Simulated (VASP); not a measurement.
Write the native input for VASP 6.6.1 that does the following.

```yaml
Task: single point
Functional: PBEsol
Dispersion: D3(BJ)
Potentials_or_basis: VASP PAW PBE potentials, release 64 (Cs_sv, Mg, F)
Cutoff: 600 eV
k_mesh: 2 × 2 × 2
Occupations: gaussian, width 0.01 eV
Spin: no spin polarisation
Dipole_correction: no
Further_INCAR_settings: ALGO = Normal; EDIFF = 1e-06; NBANDS = 24
```

The structure of CsMgF3 lies in POSCAR:

```
CsMgF3
1.0
    4.2523070000      0.0000000000      0.0000000000
    0.0000000000      4.2523070000      0.0000000000
    0.0000000000      0.0000000000      4.2523070000
Cs Mg F
1 1 3
Direct
    0.0000000000      0.0000000000      0.0000000000
    0.5000000000      0.5000000000      0.5000000000
    0.0000000000      0.5000000000      0.5000000000
    0.5000000000      0.0000000000      0.5000000000
    0.5000000000      0.5000000000      0.0000000000
```

These files were run (other wordings do the same):

INCAR

```
SYSTEM = CsMgF3
  PREC = Accurate
  ENCUT = 600
  EDIFF = 1E-6
  ISMEAR = 0
  SIGMA = 0.01
  LREAL = .False.
  LASPH = .True.
  NELM = 120
  ALGO = Normal
  ISIF = 2
  LWAVE = .False.
  LCHARG = .False.
  GGA = PS
  IVDW = 12
  NBANDS = 24
  GGA_COMPAT = .False.
```

KPOINTS

```
regular mesh
0
Gamma
  2 2 2
  0 0 0
```

Potentials or basis: VASP PAW PBE potentials, release 64 (Cs_sv, Mg, F).

Launch:

```sh
$ cat potpaw_PBE.64/Cs_sv/POTCAR potpaw_PBE.64/Mg/POTCAR potpaw_PBE.64/F/POTCAR > POTCAR
$ mpirun -np 1 vasp_std > vasp.out
```

Results of the run:

```yaml
Pressure: -5.0 GPa
Band_gap_on_the_k_mesh: 6.50 eV
Dispersion_energy_per_atom: -0.152 eV
```

Caveat: the k points lie up to 0.74 Å⁻¹ apart; three body term missing; the PAW data sets were made with another functional, which shifts forces and pressure a little; spin-orbit coupling is left out, which moves the levels of the heavy elements.

Wall time 24 s on 1 thread of AMD EPYC 7R13, on a shared host, peak memory 0.21 GiB.
